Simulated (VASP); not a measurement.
GdMg3, 4 atoms in the cell. The structure is cubic, space group Fm-3m (No. 225). Conventional cell: a = 7.310 Å, b = 7.310 Å, c = 7.310 Å, α = 90.00°, β = 90.00°, γ = 90.00°. Gd (site symmetry m-3m) is surrounded by 8 Mg at 3.17 Å. Mg (site symmetry -43m) is surrounded by 4 Gd at 3.17 Å and 4 Mg at 3.17 Å. Mg (site symmetry m-3m) has 8 Mg at 3.17 Å as nearest neighbours. 

- Program: VASP 6.6.1
- Task: single point
- Functional: PBE
- Potentials or basis: VASP PAW PBE potentials, release 64 (Gd, Mg)
- Cutoff: 520 eV
- k mesh: 6 × 6 × 6
- Occupations: fermi-dirac, width 0.05 eV
- Spin: collinear spin, ferromagnetic start
- Starting moments: [7.0, 0.0, 0.0, 0.0] μB
- Further INCAR settings: ALGO = Normal; EDIFF = 1e-07; NBANDS = 24

Potentials or basis: VASP PAW PBE potentials, release 64 (Gd, Mg).

The run is started by

```console
$ cat potpaw_PBE.64/Gd/POTCAR potpaw_PBE.64/Mg/POTCAR > POTCAR
$ mpirun -np 1 vasp_std > vasp.out
```

Hardware: 1 thread of Intel(R) Xeon(R) 6975P-C (Granite Rapids) (shared host).

Problem. How long does it take, and how much memory?

Solution. Run time: 2.1 min on 1 thread of Intel(R) Xeon(R) 6975P-C (Granite Rapids), on a shared host, peak memory 0.32 GiB. Counts: scf iterations 33, k points 16.
